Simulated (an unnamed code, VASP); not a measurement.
# HfO2 in two plane-wave programs

Wanted: the spread between two codes on one cell, functional and k mesh. The cell comes out of the VASP series on this material, whose earlier steps may have relaxed, scaled or displaced it; both programs get it as it stands.

Calculated with the unnamed code; plane waves, with VASP 6.6.1 beside it; relaxation of cell and atoms at PBEsol and relaxation of cell and atoms at r2SCAN.

### Step 1. Set-up

It takes space group Fm-3m (No. 225, cubic). Conventional cell: a = 5.020 Å, b = 5.020 Å, c = 5.020 Å, α = 90.00°, β = 90.00°, γ = 90.00°. Hf has 8 O at 2.17 Å nearest. Nearest to O lie 4 Hf at 2.17 Å. Farther neighbours and most contacts between anions are not listed.

### Step 2. VASP: relaxation of cell and atoms, PBEsol

The relaxed volume is the usual yardstick between codes: its relative difference is about their pressure difference at one cell divided by the bulk modulus.

Lines of VASP's logs that name or quote its potential files are left out.

The input, INCAR:

```
SYSTEM = HfO2
PREC = Accurate
ENCUT = 520
EDIFF = 1E-07
NELM = 100
ISMEAR = 0
SIGMA = 0.03
LREAL = .FALSE.
ALGO = Normal
GGA = PS
NBANDS = 17
LASPH = .TRUE.
LORBIT = 11
LWAVE = .FALSE.
LCHARG = .FALSE.
KPAR = 4
IBRION = 2
NSW = 50
ISIF = 3
EDIFFG = -0.005
```

The input, POSCAR:

```
HfO2
1.0
    0.0000000000      2.5101614389      2.5101614389
    2.5101614389      0.0000000000      2.5101614389
    2.5101614389      2.5101614389      0.0000000000
Hf O
1 2
Direct
    0.0000000000      0.0000000000      0.0000000000
    0.7500000000      0.7500000000      0.7500000000
    0.2500000000      0.2500000000      0.2500000000
```

The input, KPOINTS:

```
Automatic mesh
0
Gamma
10 10 10
0 0 0
```

Potentials, in the order of the species: Hf_pv and O (PBE family, release 64).

Command:

```
$ mpirun -np 4 vasp_std
```

Numbers of over 12 decimals in the logs are rounded to 6 here.

Output:

```text
[banner, memory and clock lines left out]
running    4 mpi-ranks, on    1 nodes
 distrk:  each k-point on    1 cores,    4 groups
 distr:  one band on    1 cores,    1 groups

 POSCAR found type information on POSCAR HfO
 POSCAR found :  2 types and       3 ions
|                                                                             |
|               ----> ADVICE to this user running VASP <----                  |
|                                                                             |
|     You enforced a specific xc type in the INCAR file but a different       |
|     [... a line on the potential file left out ...]
|     I HOPE YOU KNOW WHAT YOU ARE DOING!                                     |
|                                                                             |

 LDA part: xc-table for (Slater+PW92), standard interpolation
 POSCAR, INCAR and KPOINTS ok, starting setup
 FFT: planning ... GRIDC
 FFT: planning ... GRID_SOFT
 FFT: planning ... GRID
 WAVECAR not read
 entering main loop
       N       E                     dE             d eps       ncg     rms          rms(c)
DAV:   1     0.916642283301E+02    0.91664E+02   -0.12725E+04  1598   0.128E+03
DAV:   2    -0.331781364092E+02   -0.12484E+03   -0.12154E+03  2081   0.300E+02
DAV:   3    -0.368276468975E+02   -0.36495E+01   -0.36390E+01  1849   0.466E+01
DAV:   4    -0.368486026401E+02   -0.20956E-01   -0.20952E-01  2118   0.389E+00
DAV:   5    -0.368487449837E+02   -0.14234E-03   -0.14234E-03  1955   0.286E-01    0.523E+01
DAV:   6    -0.318004586418E+02    0.50483E+01   -0.20386E+01  1646   0.324E+01    0.442E+01
DAV:   7    -0.316819031583E+02    0.11856E+00   -0.65378E-01  1827   0.698E+00    0.292E+01
DAV:   8    -0.316513960913E+02    0.30507E-01   -0.20257E-01  1673   0.434E+00    0.746E+00
DAV:   9    -0.316370710193E+02    0.14325E-01   -0.42922E-02  1707   0.182E+00    0.242E+00
DAV:  10    -0.316369593073E+02    0.11171E-03   -0.28421E-03  1868   0.419E-01    0.122E-01
DAV:  11    -0.316369525089E+02    0.67985E-05   -0.14700E-04  1861   0.102E-01    0.150E-01
DAV:  12    -0.316369560595E+02   -0.35507E-05   -0.22286E-05  1781   0.347E-02    0.284E-02
DAV:  13    -0.316369564959E+02   -0.43639E-06   -0.72109E-07  2054   0.721E-03    0.758E-03
DAV:  14    -0.316369565623E+02   -0.66407E-07   -0.36966E-08  1196   0.157E-03
   1 F= -.31636957E+02 E0= -.31636957E+02  d E =-.316370E+02
 curvature:   0.00 expect dE= 0.000E+00 dE for cont linesearch  0.000E+00
 trial: gam= 0.00000 g(F)=  0.307E-47 g(S)=  0.130E-05 ort = 0.000E+00 (trialstep = 0.100E+01)
 search vector abs. value=  0.130E-05
 reached required accuracy - stopping structural energy minimisation
```

OUTCAR, selected parts (step 2):

```text
ion  position               nearest neighbor table
   1  0.000  0.000  0.000-   2 2.17   2 2.17   2 2.17   2 2.17   3 2.17   3 2.17   3 2.17   3 2.17

  LATTYP: Found a face centered cubic cell.
 ALAT       =     5.0203228778

 Subroutine GETGRP returns: Found 48 space group operations
 (whereof 48 operations were pure point group operations)

The static configuration has the point symmetry O_h .

 Found     47 irreducible k-points:

   k-points           NKPTS =     47   k-points in BZ     NKDIM =     47   number of bands    NBANDS=     17

   dimension x,y,z NGX =    28 NGY =   28 NGZ =   28
   dimension x,y,z NGXF=    56 NGYF=   56 NGZF=   56

   ENCUT  =  520.0 eV  38.22 Ry    6.18 a.u.   6.60  6.60  6.60*2*pi/ulx,y,z

   NELECT =      22.0000    total number of electrons

 k-points in reciprocal lattice and weights: Automatic mesh
   0.00000000  0.00000000  0.00000000       0.001
   0.10000000  0.00000000  0.00000000       0.008
   0.20000000  0.00000000  0.00000000       0.008
   0.30000000  0.00000000  0.00000000       0.008
   0.40000000  0.00000000  0.00000000       0.008
   0.50000000  0.00000000  0.00000000       0.004
   0.10000000  0.10000000  0.00000000       0.006
   0.20000000  0.10000000  0.00000000       0.024
   0.30000000  0.10000000  0.00000000       0.024
[...]
-0.30000000  0.40000000  0.20000000       0.024
  -0.30000000  0.50000000  0.20000000       0.012

 average (electrostatic) potential at core
       1 -36.6988       2 -69.3555       3 -69.3555

 E-fermi :   4.6034

 k-point     1 :       0.0000    0.0000    0.0000
  band No.  band energies     occupation
    ...
      7      -1.1991      2.00000
      8      -1.1991      2.00000
      9       3.7566      2.00000
     10       3.7566      2.00000
     11       3.7566      2.00000
     12       8.2336      0.00000
     13       8.2336      0.00000
     14      10.2692      0.00000
     15      15.1829      0.00000
     16      15.1829      0.00000
    ...

 k-point     2 :       0.1000    0.0000    0.0000
  band No.  band energies     occupation
    ...
      7      -1.0967      2.00000
      8      -0.9071      2.00000
      9       3.4427      2.00000
     10       3.5514      2.00000
     11       3.5514      2.00000
     12       8.4499      0.00000
     13       8.4499      0.00000
     14      10.6879      0.00000
     15      14.6500      0.00000
     16      14.9862      0.00000
    ...

 k-point     3 :       0.2000    0.0000    0.0000
  band No.  band energies     occupation
    ...
      7      -0.8246      2.00000
      8      -0.1666      2.00000
      9       2.7413      2.00000
     10       3.1186      2.00000
     11       3.1186      2.00000
     12       8.8634      0.00000
     13       8.8634      0.00000
     14      11.4097      0.00000
     15      13.8598      0.00000
     16      14.5735      0.00000
    ...

  Total       -0.0051920     -0.0051920     -0.0051920      0.0000000      0.0000000      0.0000000
  in kB       -0.2629716     -0.2629716     -0.2629716      0.0000000      0.0000000      0.0000000
  external PRESSURE =      -0.2629716 kB  Pullay stress =       0.0000000 kB

  energy-cutoff  :      520.00
  volume of cell :       31.63
      direct lattice vectors                 reciprocal lattice vectors
     0.000000000  2.510161439  2.510161439    -0.199190376  0.199190376  0.199190376
     2.510161439  0.000000000  2.510161439     0.199190376 -0.199190376  0.199190376
     2.510161439  2.510161439  0.000000000     0.199190376  0.199190376 -0.199190376

 POSITION                                       TOTAL-FORCE (eV/Angst)
 -----------------------------------------------------------------------------------
      0.00000      0.00000      0.00000         0.000000      0.000000      0.000000
      3.76524      3.76524      3.76524        -0.000000     -0.000000     -0.000000
      1.25508      1.25508      1.25508         0.000000      0.000000      0.000000
 -----------------------------------------------------------------------------------
    total drift:                                0.000000      0.000000      0.000000

  FREE ENERGIE OF THE ION-ELECTRON SYSTEM (eV)
  ---------------------------------------------------
  free  energy   TOTEN  =       -31.6369565623 eV

  energy  without entropy=      -31.6369565623  energy(sigma->0) =      -31.63695656

 reached required accuracy - stopping structural energy minimisation

 total charge
# of ion       s       p       d       tot
------------------------------------------
    1        0.303   6.620   1.429   8.352
    2        1.557   3.550   0.000   5.107
    3        1.557   3.550   0.000   5.107
--------------------------------------------------
tot          3.418  13.719   1.429  18.566

[... 3 further parts left out ...]
```

Harder data sets than Hf_pv exist (the GW ones), and pressures, volumes and forces can shift noticeably with them. The run keeps the 48 symmetry operations of its start, so it cannot find a distortion of lower symmetry.

### Step 3. The unnamed code: relaxation of cell and atoms, PBEsol

The unnamed code runs on its default PAW (the set named soft_2) files.

The same cell, functional, mesh and smearing now go to the unnamed code, which takes its cutoff from its data sets.

The input, input.yaml:

```yaml
crystal:
  lattice:
    - [0.0, 2.5101614389, 2.5101614389]
    - [2.5101614389, 0.0, 2.5101614389]
    - [2.5101614389, 2.5101614389, 0.0]
  atoms:
    - { symbol: Hf, position: [0.0, 0.0, 0.0] }
    - { symbol: O, position: [0.75, 0.75, 0.75] }
    - { symbol: O, position: [0.25, 0.25, 0.25] }
hamiltonian:
  xc: pbesol
  pseudopotentials: { kind: paw }
kpoints:
  mp_grid: { grid: [10, 10, 10] }
scf:
  occupations: { method: gaussian, width: 0.03 }
relax:
  f_tol: 0.01
  max_steps: 60
  cell: { stress_tol: 0.05 }
output:
  forces: true
  stress: true
  write_density: true
  write_potential: true
  elf: true
  volumetric_format: npy
```

Command:

```
$ dft run input.yaml --threads 4 --pin off --max-ram 9216MiB --backend cpu --events-out ev --progress --plain --runs-dir out
```

Output:

```text
Engine: dft, x86_64-unknown-linux-gnu
Pseudopotentials: kind: paw
Pseudopotential: Hf, paw, valence charge 26, recommended cutoff 420 eV (normal), Hf.paw
Pseudopotential: O, paw, valence charge 6, recommended cutoff 420 eV (normal), O.paw
Functional definition: PBEsol
  exchange = pbesol_x
  correlation = pbesol_c
Crystal: 3 atoms, lattice volume = 31.633 Å³
Basis set: ecut = 420 eV, 609 PW (Γ), exchange–correlation on 48×48×48 points (8 copies of the dense FFT grid, shifted against one another)
Bands: 23, of which v1, the nominal top of the filled ones, is band 19 counted from 1 (18 counted from 0)
Symmetry: 48 space group operations
Space group: Fm-3m (ITA 225), of the structure as read, at distance tolerance 3.2e-5 Å
k-points: 47 of 1000
Non-local potential: Hf, projectors of the file, l = 0: 3, l = 1: 2, l = 2: 2, l = 3: 3
Non-local potential: O, projectors of the file, l = 0: 2, l = 1: 2, l = 2: 1
PAW form: soft (Blöchl's): semilocal exchange-correlation on the pseudo side does not see the compensation charge
PAW frozen core: Hf, regenerated for the run's functional, and the local potential with it (the file was generated under x = pbe(κ = 0.804, μ = 0.219515), c = pbe(β = 0.066725))
PAW frozen core: O, regenerated for the run's functional, and the local potential with it (the file was generated under x = pbe(κ = 0.804, μ = 0.219515), c = pbe(β = 0.066725))
PAW one-centre angular grid: Hf, 590 points (default); XC on 64 Gauss nodes
PAW one-centre angular grid: O, 110 points (default); XC on 64 Gauss nodes
Initial density: superposition of atomic densities (neutral atoms: chi_scale 0, normalization atom), corrected by the library's trained network
Initial wavefunctions: pseudopotential atomic-orbital guess
Functional: x = pbesol(κ = 0.804, μ = 0.123457), c = pbesol(β = 0.046)
SCF iter   1: F=—  HF=-16725.086689 eV  |F-HF|=—  |Δ(HF+E_count)|=         —  Δρ=1.71e-2  dr2=7.17e-2  ethr=1.77e-3  ⟨swp⟩=5.0  Hψ=4028  notcnv=0
preconditioner: auto → none  [insulator: Δε(μ)=3.525 eV  Ē_g=18.268 eV  σ=0.030 eV  W_gap=1.00  n_scr=14 (ndim 8)  ℏωp=39.6 eV  f_vac=0.061  D(μ)=0.00/eV (n_scr^D=0)  ε∞_Penn≈5.7]
SCF iter   2: F=—  HF=-16725.075154 eV  |F-HF|=—  |Δ(HF+E_count)|=   1.15e-2  Δρ=1.00e-2  dr2=2.57e-2  ethr=1.89e-4  ⟨swp⟩=2.0  Hψ=2344  notcnv=0
SCF iter   3: F=—  HF=-16725.068078 eV  |F-HF|=—  |Δ(HF+E_count)|=   7.08e-3  Δρ=1.36e-3  dr2=2.35e-4  ethr=6.77e-5  ⟨swp⟩=2.0  Hψ=1934  notcnv=0
SCF iter   4: F=—  HF=-16725.068166 eV  |F-HF|=—  |Δ(HF+E_count)|=   8.81e-5  Δρ=5.44e-4  dr2=2.84e-5  ethr=6.18e-7  ⟨swp⟩=2.7  Hψ=1971  notcnv=0
SCF iter   5: F=—  HF=-16725.068158 eV  |F-HF|=—  |Δ(HF+E_count)|=   7.96e-6  Δρ=1.20e-4  dr2=1.39e-6  ethr=7.46e-8  ⟨swp⟩=2.7  Hψ=2043  notcnv=0
SCF iter   6: F=-16725.068160 eV  HF=-16725.068160 eV  |F-HF|=3.03e-9  |Δ(HF+E_count)|=   1.83e-6  Δρ=7.87e-6  dr2=8.91e-9  ethr=2.63e-10  ⟨swp⟩=8.6  Hψ=7521  notcnv=0
SCF 1 converged in 6 iterations: F = -16725.068160 eV  dr2 = 8.91e-9
  Residual-converged pass: ⟨swp⟩=1.0  Hψ=1269  notcnv=0  max |occ|·‖R‖ = 7.1e-9 eV (tolerance 1.0e-8 eV)  dr2=8.91e-9  dr2_onsite=9.39e-10  max |Δocc| = 0.0e0
  greatest PAW one-centre occupation: 0.999 electrons in one spin orbital (limit 2), on the Hf atom at site 0 (counted from 0), in its partial waves of l = 3
relax step   1: F+E_penalty+E_count = -16725.06816022 eV  Δ(F+E_penalty+E_count) = +0.000e0 eV  max|allowed force component| = 2.120e-18 eV/Å  Δτ_max = 0.0000 Å  P = +3.808 GPa  Ω = 31.633 Å³  (6 SCF iters, dr2 threshold 1.00e-7 eV, accepted)
[...]
relax step   2: F+E_penalty+E_count = -16725.07005045 eV  Δ(F+E_penalty+E_count) = -1.890e-3 eV  max|allowed force component| = 3.855e-18 eV/Å  Δτ_max = 0.0000 Å  P = -0.595 GPa  Ω = 32.130 Å³  energy of the carried Pulay correction = -3.007e-3 eV  (6 SCF iters, dr2 threshold 3.00e-7 eV, accepted)
[...]
relax step   3: F+E_penalty+E_count = -16725.07058814 eV  Δ(F+E_penalty+E_count) = -5.377e-4 eV  max|allowed force component| = 8.288e-18 eV/Å  Δτ_max = 0.0000 Å  P = -0.010 GPa  Ω = 32.061 Å³  energy of the carried Pulay correction = -2.598e-3 eV  (4 SCF iters, dr2 threshold 3.00e-7 eV, accepted)
[...]
relax step   4: F+E_penalty+E_count = -16725.07350097 eV  Δ(F+E_penalty+E_count) = -2.913e-3 eV  max|allowed force component| = 9.830e-18 eV/Å  Δτ_max = 0.0000 Å  P = +0.137 GPa  Ω = 32.061 Å³  stress off target by 1.37e-1 GPa  SCF on the basis re-selected at this cell (its energy is not comparable with the rows above)  (6 SCF iters)
[...]
relax step   5: F+E_penalty+E_count = -16725.07341271 eV  Δ(F+E_penalty+E_count) = +8.826e-5 eV  max|allowed force component| = 9.637e-18 eV/Å  Δτ_max = 0.0000 Å  P = +0.003 GPa  Ω = 32.077 Å³  energy of the carried Pulay correction = -9.520e-5 eV  (4 SCF iters, dr2 threshold 4.68e-8 eV, accepted)
[...]
relax step   6: F+E_penalty+E_count = -16725.07341272 eV  Δ(F+E_penalty+E_count) = -1.735e-9 eV  max|allowed force component| = 7.903e-18 eV/Å  Δτ_max = 0.0000 Å  P = +0.006 GPa  Ω = 32.077 Å³  stress off target by 5.51e-3 GPa  SCF on the basis re-selected at this cell (its energy is not comparable with the rows above)  (4 SCF iters)
basis re-selected at this cell: Δ(F+E_penalty+E_count) = -1.735e-9 eV, ΔP = +0.003 GPa vs the last step (what re-selecting the basis moved, of the pressure what is left beyond the Pulay correction that the steps carried, after the strain that the cell walked since its last selection, with what the two solves' SCF thresholds leave and, on support functions, any second-order correction that the steps lacked; it is no m [...]
SCF converged after 4 iterations
Free energy (F): -16725.073413 eV
Harris-Foulkes:  -16725.073413 eV  (|F-HF|=1.82e-11)
Internal energy: -16725.073413 eV  (E = F + TS)
E sigma→0 (E₀):  -16725.073413 eV
Fermi energy:    18.071633 eV
--- Per-component energies (eV) ---
  E_band       = 61.709781
  E_kinetic    = 771.865941
  E_local      = -5694.229238  (includes V_loc(G=0)·N_el)
  E_nonlocal   = -1140.840459
  E_hartree    = 2613.388545
  E_xc         = -443.743556
  E_vxc        = -453.549362  (∫ρ·V_xc dr)
  E_paw        = -7111.022009  (= ΣΔE_a)
  E_vpaw       = 1351.680659  (= ΣTr[D̂ρ^β])
  E_aug_tail   = 0.004965  (compensation charges beyond the density's cutoff)
  E_ewald      = -5721.819269
  E_core_change = 1.321667  (= ΣΔE_core)
  E_smearing   = -0.000000  (= −TS)
  E_closure    = 0.000000  (closes the sum)
  Σ components = -16725.073413   (vs F -16725.073413, Δ=0.00e0)
--- Forces (eV/Å), atoms counted from 1 ---
  atom   1  Hf    -0.00000000     0.00000000    -0.00000000
  atom   2  O      0.00000000     0.00000000     0.00000000
  atom   3  O     -0.00000000    -0.00000000    -0.00000000
  max |Σ_I F_I| component: 5.78e-18 eV/Å
--- Stress (GPa, compression-positive) ---
        0.005510      -0.000000      -0.000000
       -0.000000       0.005510      -0.000000
       -0.000000      -0.000000       0.005510
  P = ⅓ Tr σ = 0.0055 GPa (0.055 kbar)
--- Band table (eV; the first three rows and the last of 47) ---
  k-point 0: bands = [... 15 lower, 10.6741, 15.5940, 15.5940, 15.5940, 20.0341, 20.0341, 21.9395, 26.8382]
  k-point 1: bands = [... 15 lower, 10.9715, 15.2773, 15.3901, 15.3901, 20.2433, 20.2433, 22.3576, 26.3209]
  k-point 2: bands = [... 15 lower, 11.7170, 14.5711, 14.9603, 14.9603, 20.6434, 20.6434, 23.0925, 25.5405]
  k-point 46: bands = [... 15 lower, 13.2813, 13.8698, 14.7223, 16.0344, 20.8241, 21.4752, 23.2160, 23.6205]
--- Relaxed structure (4 steps of the walk, 4 accepted, 2 SCFs on fresh bases) ---
  F+E_penalty+E_count = -16725.07341272 eV   max|allowed force component| = 7.903e-18 eV/Å   (the final SCF, on the basis selected at the relaxed cell)
  cell:  # Å, volume = 32.0774 Å³
    - [0, 2.521871, 2.521871]
    - [2.521871, 0, 2.521871]
    - [2.521871, 2.521871, 0]
  atoms:
    - { symbol: Hf, position: [0, 0, 0] }
    - { symbol: O, position: [0.750000, 0.750000, 0.750000] }
    - { symbol: O, position: [0.25, 0.25, 0.25] }
```

Elapsed: 2.4 s, on 4 threads of Intel Xeon 6975P-C (Granite Rapids), shared host; peak memory 0.41 GiB.

### Step 4. Comparison

Known differences besides the PAW data sets themselves: both relaxations stop at a tolerance, which leaves soft axes loose, and VASP keeps its plane-wave basis; the data sets hold 38 valence electrons in the unnamed code (default PAW (the set named soft_2) files) and 22 in VASP; the cutoff is 420 eV in the unnamed code and 520 eV in VASP; the unnamed code makes its cores anew for this functional, VASP keeps those of its PBE data sets; the unnamed code adds a Pulay correction to the stress that steers its cell, VASP none. Total energies have different zeros and are not compared.

Both answers:

| quantity | unnamed code | VASP | difference |
| --- | --- | --- | --- |
| volume (Å³) | 32.08 | 31.63 | +1.41 % |
| edge a after relaxation, in the typed setting (Å) | 3.567 | 3.550 | +0.47 % |

The walks stopped with 0.01 GPa left in the unnamed code and -0.03 GPa in VASP; each walk ends within a tolerance, so the volume difference is uncertain by about these residues over the bulk modulus, most in soft cells.

A further unnamed-code single point at VASP's end cell gives 3.81 GPa where VASP has -0.03 GPa.

(Continued in part 2 of 2.)

[Lines on the potential files, build, host, timing and source positions are cut from VASP's logs without a mark.]

[Logs are printed without paths, hosts, clocks, repeated set-up lines and the standing remarks that a program may print on its own settings, such as how far it seeks lower states.]

[Hosts, paths, dates, database ids (printed as entryN), source tags and the programs' standing remarks are cut or masked in the printed files.]
